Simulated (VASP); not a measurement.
# ZrRh3 (P1) in VASP: notebook, part 2 of 2

VASP 6.6.1.

## (3) Single point, r2SCAN

Input file POSCAR:

```
ZrRh3
1.0
    3.8213400000     -0.0327900000      0.0377900000
   -0.0327900000      4.0004900000     -0.0223000000
    0.0377900000     -0.0223000000      3.9274400000
Zr Rh
1 3
Direct
    0.9778600000      0.0337800000      0.9812100000
    0.9786173738      0.4887901071      0.4999620208
    0.5037200000      0.9996000000      0.5199400000
    0.5150500000      0.5326800000      0.9447800000
```

Input file INCAR.step1:

```
PREC = Accurate ; ENCUT = 520
ISMEAR = -1 ; SIGMA = 0.15
LREAL = F ; LASPH = T
NELM = 100 ; NBANDS = 36
GGA = PE ; ALGO = Normal
EDIFF = 1E-4 ; LWAVE = T
LCHARG = F
```

Input file INCAR.step2:

```
PREC = Accurate ; ENCUT = 520
EDIFF = 1E-6 ; ISMEAR = -1
SIGMA = 0.15 ; LREAL = F
LASPH = T ; NELM = 100
ALGO = Normal ; ISIF = 2
LWAVE = F ; LCHARG = T
METAGGA = R2SCAN ; LMIXTAU = T
LELF = T ; LVHAR = T
NBANDS = 36 ; ISTART = 1
```

Input file KPOINTS:

```
Automatic mesh
0
Gamma
  4 4 4
```

Potentials or basis: VASP PAW PBE potentials, release 64 (Zr_sv, Rh_pv).

Command:

```console
> cat potpaw_PBE.64/Zr_sv/POTCAR potpaw_PBE.64/Rh_pv/POTCAR > POTCAR
> cp INCAR.step1 INCAR
> mpirun -np 1 vasp_std > vasp.out
> cp INCAR.step2 INCAR
> mpirun -np 1 vasp_std > vasp.out
```

OUTCAR:

```text
PREC = Accurate
   ENCUT = 520
   EDIFF = 1E-6
   ISMEAR = -1
   LREAL = F
   LASPH = T
   NELM = 100
   ISIF = 2
   METAGGA = R2SCAN
   ISTART = 1

 ion  position               nearest neighbor table
   1  0.978  0.034  0.981-   3 2.59   2 2.64   4 2.66   3 2.68   4 2.70   2 2.72   3 2.76   4 2.84
                             2 2.87   4 2.89   3 2.95   2 3.00
   2  0.979  0.489  0.500-   4 2.47   1 2.64   3 2.65   1 2.72   4 2.72   3 2.76   3 2.83   3 2.84
                             4 2.85   1 2.87   4 2.97   1 3.00
   3  0.504  1.000  0.520-   4 2.52   1 2.59   2 2.65   1 2.68   4 2.69   2 2.76   1 2.76   2 2.83
                             2 2.84   4 2.92   1 2.95   4 3.12
   4  0.515  0.533  0.945-   2 2.47   3 2.52   1 2.66   3 2.69   1 2.70   2 2.72   1 2.84   2 2.85
                             1 2.89   3 2.92   2 2.97   3 3.12

  LATTYP: Found a triclinic cell.
 ALAT       =     4.0006865304
 B/A-ratio  =     1.4092852353
 C/A-ratio  =     1.6907478802
 COS(alpha) =     0.0007316840
 COS(beta)  =     0.5753665689
 COS(gamma) =     0.7174723430

  Lattice vectors:

 A1 = (   0.0327900000,  -4.0004900000,   0.0223000000)
 A2 = (   0.0705800000,  -4.0227900000,   3.9497400000)
 A3 = (  -3.8263400000,  -3.9454000000,  -3.9429300000)

Analysis of symmetry for initial positions (statically):
=====================================================================
 Subroutine PRICEL returns:
 Original cell was already a primitive cell.

 Routine SETGRP: Setting up the symmetry group for a
 triclinic supercell.

 Subroutine GETGRP returns: Found  1 space group operations
 (whereof  1 operations were pure point group operations)
 out of a pool of  2 trial point group operations.

The static configuration has the point symmetry C_1 .

Analysis of symmetry for dynamics (positions and initial velocities):
=====================================================================
 Subroutine PRICEL returns:
[... 126 lines left out ...]
   EMIN   =  10.00;   EMAX   =-10.00  energy-range for DOS
   EFERMI =   0.00;   METHOD = LEGACY
   ISMEAR =    -1;   SIGMA  =   0.15  broadening in eV -4-tet -1-fermi 0-gaus
   EFERMI_NEDOS =   21; number of points for ismear=-14 and -15
   IALGO  =     38    algorithm
   IMIX   =      4    mixing-type and parameters
     AMIX     =   0.40;   BMIX     =  1.00
     AMIX_MAG =   1.60;   BMIX_MAG =  1.00
  volume/ion in A,a.u.               =      15.01       101.27
  Fermi-wavevector in a.u.,A,eV,Ry     =   1.609096  3.040751 35.228083  2.589191
  Thomas-Fermi vector in A             =   2.704861
   LORBIT       =      0    0 simple, 1 ext, 2 COOP (PROOUT), +10 PAW based schemes
   METAGGA = R2SCAN    functional components
   LHFCALC =     F    Hartree Fock is set to
   AEXX    =    0.0000 exact exchange contribution
   IVDW    =     0    specifies the selected vdW correction
   LEPSILON=     F    determine dielectric tensor
   LRPA    =     F    only Hartree local field effects (RPA)
 non-spin polarized calculation
  energy-cutoff  :      520.00
  volume of cell :       60.03
 maximum number of plane-waves:      1631
   NGX = 15   NGY = 15   NGZ = 15

 number of electron      56.9999998 magnetization

 Free energy of the ion-electron system (eV)
  ---------------------------------------------------
  ext. energy  EPLUGINS =         0.00000000
  ---------------------------------------------------
  free energy    TOTEN  =       -97.54611016 eV

  energy without entropy =      -97.30508248  energy(sigma->0) =      -97.42559632

 E-fermi :  11.4481     XC(G=0): -14.4903

 val. band max:       11.4021120761   @ k =   0.2500   0.0000   0.5000
 cond. band min:      11.4513755059   @ k =   0.5000   0.5000   0.2500
 fundamental gap:      0.0492634298
 Fermi energy:        11.4480574935

 k-point     1 :       0.0000    0.0000    0.0000
  band No.  band energies     occupation
      1     -38.7841      2.00000
      2     -36.5778      2.00000
      3     -36.5305      2.00000
      4     -36.4120      2.00000
      5     -36.2595      2.00000
      6     -36.1920      2.00000
[... 925 lines left out ...]
     35      17.8267      0.00000
     36      18.1897      0.00000

 [... further k-points ...]
[... 5 lines left out ...]
  --------------------------------------------------------------------------------------
  -------------------------------------------------------------------------------------
  Total        5.4469237      3.2327800      4.2877201      1.0928542     -1.0454809     -2.1669198
  in kB      145.3813403     86.2846462    114.4415696     29.1688710    -27.9044500    -57.8362618
  external PRESSURE =     115.3691854 kB  Pullay stress =       0.0000000 kB

 VOLUME and BASIS-vectors are now :
 -----------------------------------------------------------------------------
  energy-cutoff  :      520.00
  volume of cell :       60.03
      direct lattice vectors                 reciprocal lattice vectors
     3.821340000 -0.032790000  0.037790000     0.261731382  0.002131309 -0.002506289
    -0.032790000  4.000490000 -0.022300000     0.002131309  0.249994646  0.001398962
     0.037790000 -0.022300000  3.927440000    -0.002506289  0.001398962  0.254650844

 POSITION                                       TOTAL-FORCE (eV/Angst)
 -----------------------------------------------------------------------------------
      3.77271      0.08119      3.88984         1.105039     -0.608601      1.108207
      3.74250      1.91216      1.98965         1.694316      1.176048     -1.696076
      1.91176      3.97078      2.03878        -0.890144      0.432034     -2.246945
      1.98642      2.09302      3.71815        -1.909211     -0.999481      2.834814
 -----------------------------------------------------------------------------------
    total drift:                                0.000382      0.000665      0.000065

  FREE ENERGIE OF THE ION-ELECTRON SYSTEM (eV)
  ---------------------------------------------------
  free  energy   TOTEN  =       -97.5461101554 eV

  energy  without entropy=      -97.3050824848  energy(sigma->0) =      -97.42559632
```

Wall time 89 s (1 thread of Intel Xeon 6975P-C (Granite Rapids), shared host); peak memory 0.21 GiB.

What came out:

| Quantity | Value |
| --- | --- |
| Free energy | -97.5461 eV |
| Pressure | 11.5 GPa |
| Largest force | 3.561 eV/Å |
| Band gap on the k mesh | none (metal or under the smearing width) |

Forces on the atoms (eV/Å):
```
Zr   1.105 -0.609  1.108
Rh   1.694  1.176 -1.696
Rh  -0.890  0.432 -2.247
Rh  -1.909 -0.999  2.835
```

Stress tensor (GPa, compression positive):
```
14.54  2.92 -5.78
 2.92  8.63 -2.79
-5.78 -2.79 11.44
```

Caveat: the k mesh is coarse (spacing up to 0.41 Å⁻¹), so the values aren't converged; the PAW data sets were made with another functional, which shifts forces and pressure a little.

## (4) Single point, r2SCAN

This run uses another cell than the first one, of 15.08 Å³/atom, 1.005 times its volume.

Input file POSCAR:

```
ZrRh3
1.0
    3.8276983146     -0.0328445592      0.0378528787
   -0.0328445592      4.0071464016     -0.0223371049
    0.0378528787     -0.0223371049      3.9339748540
Zr Rh
1 3
Direct
    0.9778600000      0.0337800000      0.9812100000
    0.9786600000      0.4937900000      0.4999900000
    0.5037200000      0.9996000000      0.5199400000
    0.5150500000      0.5326800000      0.9447800000
```

Input file INCAR.step1:

```
ALGO = Normal ; EDIFF = 1E-4
ENCUT = 520 ; GGA = PE
ISMEAR = -1 ; LASPH = True
LCHARG = False ; LREAL = False
LWAVE = True ; NBANDS = 36
NELM = 60 ; PREC = Accurate
SIGMA = 0.15
```

Input file INCAR.step2:

```
ALGO = Normal ; EDIFF = 1E-7
ENCUT = 520 ; ISIF = 2
ISMEAR = -1 ; ISTART = 1
LASPH = True ; LCHARG = False
LMIXTAU = True ; LREAL = False
LWAVE = False ; METAGGA = R2SCAN
NBANDS = 36 ; NELM = 60
PREC = Accurate ; SIGMA = 0.15
```

Input file KPOINTS:

```
k-points
0
Gamma
  4 4 4
```

Potentials or basis: VASP PAW PBE potentials, release 64 (Zr_sv, Rh_pv).

Command:

```console
> cat potpaw_PBE.64/Zr_sv/POTCAR potpaw_PBE.64/Rh_pv/POTCAR > POTCAR
> cp INCAR.step1 INCAR
> mpirun -np 1 vasp_std > vasp.out
> cp INCAR.step2 INCAR
> mpirun -np 1 vasp_std > vasp.out
```

OUTCAR:

```text
EDIFF = 1E-7
   ENCUT = 520
   ISIF = 2
   ISMEAR = -1
   ISTART = 1
   LASPH = True
   LREAL = False
   METAGGA = R2SCAN
   NELM = 60
   PREC = Accurate

 ion  position               nearest neighbor table
   1  0.978  0.034  0.981-   3 2.59   2 2.66   4 2.66   3 2.69   4 2.70   2 2.73   3 2.77   4 2.85
                             2 2.86   4 2.90   3 2.96   2 2.99
   2  0.979  0.494  0.500-   4 2.47   1 2.66   3 2.67   4 2.73   1 2.73   3 2.74   3 2.83   3 2.85
                             4 2.85   1 2.86   4 2.97   1 2.99
   3  0.504  1.000  0.520-   4 2.52   1 2.59   2 2.67   1 2.69   4 2.70   2 2.74   1 2.77   2 2.83
                             2 2.85   4 2.92   1 2.96   4 3.13
   4  0.515  0.533  0.945-   2 2.47   3 2.52   1 2.66   3 2.70   1 2.70   2 2.73   1 2.85   2 2.85
                             1 2.90   3 2.92   2 2.97   3 3.13

  LATTYP: Found a triclinic cell.
 ALAT       =     4.0073432590
 B/A-ratio  =     1.4092852353
 C/A-ratio  =     1.6907478802
 COS(alpha) =     0.0007316840
 COS(beta)  =     0.5753665689
 COS(gamma) =     0.7174723430

  Lattice vectors:

 A1 = (   0.0328445592,  -4.0071464016,   0.0223371049)
 A2 = (   0.0706974379,  -4.0294835065,   3.9563119589)
[... 175 lines left out ...]
  ---------------------------------------------------
  free energy    TOTEN  =       -97.58768633 eV

  energy without entropy =      -97.34489143  energy(sigma->0) =      -97.46628888

 E-fermi :  11.3678     XC(G=0): -14.4586

 val. band max:       11.3600740359   @ k =   0.5000   0.5000   0.2500
 cond. band min:      11.3988428152   @ k =   0.5000   0.2500   0.5000
 fundamental gap:      0.0387687793
 Fermi energy:        11.3678007617

 k-point     1 :       0.0000    0.0000    0.0000
  band No.  band energies     occupation
      1     -38.8814      2.00000
      2     -36.6452      2.00000
      3     -36.5931      2.00000
      4     -36.4793      2.00000
      5     -36.3263      2.00000
      6     -36.2634      2.00000
[... 925 lines left out ...]
     35      17.7159      0.00000
     36      18.0652      0.00000

 [... further k-points ...]
[... 5 lines left out ...]
  --------------------------------------------------------------------------------------
  -------------------------------------------------------------------------------------
  Total        4.9385219      2.6549507      3.7293117      1.0082874     -1.0017216     -2.1656461
  in kB      131.1560420     70.5095232     99.0421369     26.7778472    -26.6034731    -57.5146915
  external PRESSURE =     100.2359007 kB  Pullay stress =       0.0000000 kB

 VOLUME and BASIS-vectors are now :
 -----------------------------------------------------------------------------
  energy-cutoff  :      520.00
  volume of cell :       60.33
      direct lattice vectors                 reciprocal lattice vectors
     3.827698315 -0.032844559  0.037852879     0.261296611  0.002127769 -0.002502126
    -0.032844559  4.007146402 -0.022337105     0.002127769  0.249579372  0.001396638
     0.037852879 -0.022337105  3.933974854    -0.002502126  0.001396638  0.254227835

 POSITION                                       TOTAL-FORCE (eV/Angst)
 -----------------------------------------------------------------------------------
      3.77899      0.08133      3.89632         1.078837     -0.507668      1.071594
      3.74872      1.93538      1.99296         1.639481      0.947333     -1.649834
      1.91494      3.97739      2.04217        -0.845181      0.528997     -2.201293
      1.98972      2.09651      3.72434        -1.873137     -0.968662      2.779533
 -----------------------------------------------------------------------------------
    total drift:                                0.000466      0.000020     -0.000080

  FREE ENERGIE OF THE ION-ELECTRON SYSTEM (eV)
  ---------------------------------------------------
  free  energy   TOTEN  =       -97.5876863343 eV

  energy  without entropy=      -97.3448914302  energy(sigma->0) =      -97.46628888
```

It took 2 min on 1 thread of Intel Xeon 6975P-C (Granite Rapids), shared host; peak memory 0.21 GiB.

What came out:

```yaml
Free_energy: -97.5877 eV
Pressure: 10.0 GPa
Largest_force: 3.489 eV/Å
Band_gap_on_the_k_mesh: none (metal or under the smearing width)
```

Forces on the atoms (eV/Å):
```
Zr   1.079 -0.508  1.072
Rh   1.639  0.947 -1.650
Rh  -0.845  0.529 -2.201
Rh  -1.873 -0.969  2.780
```

Levels at points of the mesh, in eV from the Fermi level:
| k point | band 27 | band 28 | band 29 | band 30 | band 31 | band 32 |
| --- | --- | --- | --- | --- | --- | --- |
| (0.00, 0.00, 0.00) | 0.69 | 1.04 | 1.11 | 3.10 | 3.71 | 4.12 |
| (0.50, 0.00, 0.00) | -1.17 | -0.59 | -0.45 | 0.33 | 1.76 | 2.12 |
| (0.00, 0.50, 0.00) | -1.03 | -0.77 | -0.18 | 0.90 | 1.80 | 2.33 |
| (0.50, 0.50, 0.00) | -1.41 | -1.23 | -1.05 | -0.32 | 2.40 | 2.54 |
| (0.00, 0.00, 0.50) | -1.05 | -0.49 | -0.32 | 0.97 | 1.79 | 1.91 |
| (0.50, 0.00, 0.50) | -1.43 | -1.25 | -0.93 | -0.76 | 2.38 | 2.64 |
| (0.00, 0.50, 0.50) | -1.45 | -1.32 | -1.11 | -0.78 | 2.48 | 2.52 |
| (0.50, 0.50, 0.50) | 0.45 | 0.72 | 0.95 | 1.65 | 1.81 | 2.07 |

Caveat: the k mesh is coarse (spacing up to 0.41 Å⁻¹), so the values aren't converged; the PAW data sets were made with another functional, which shifts forces and pressure a little.
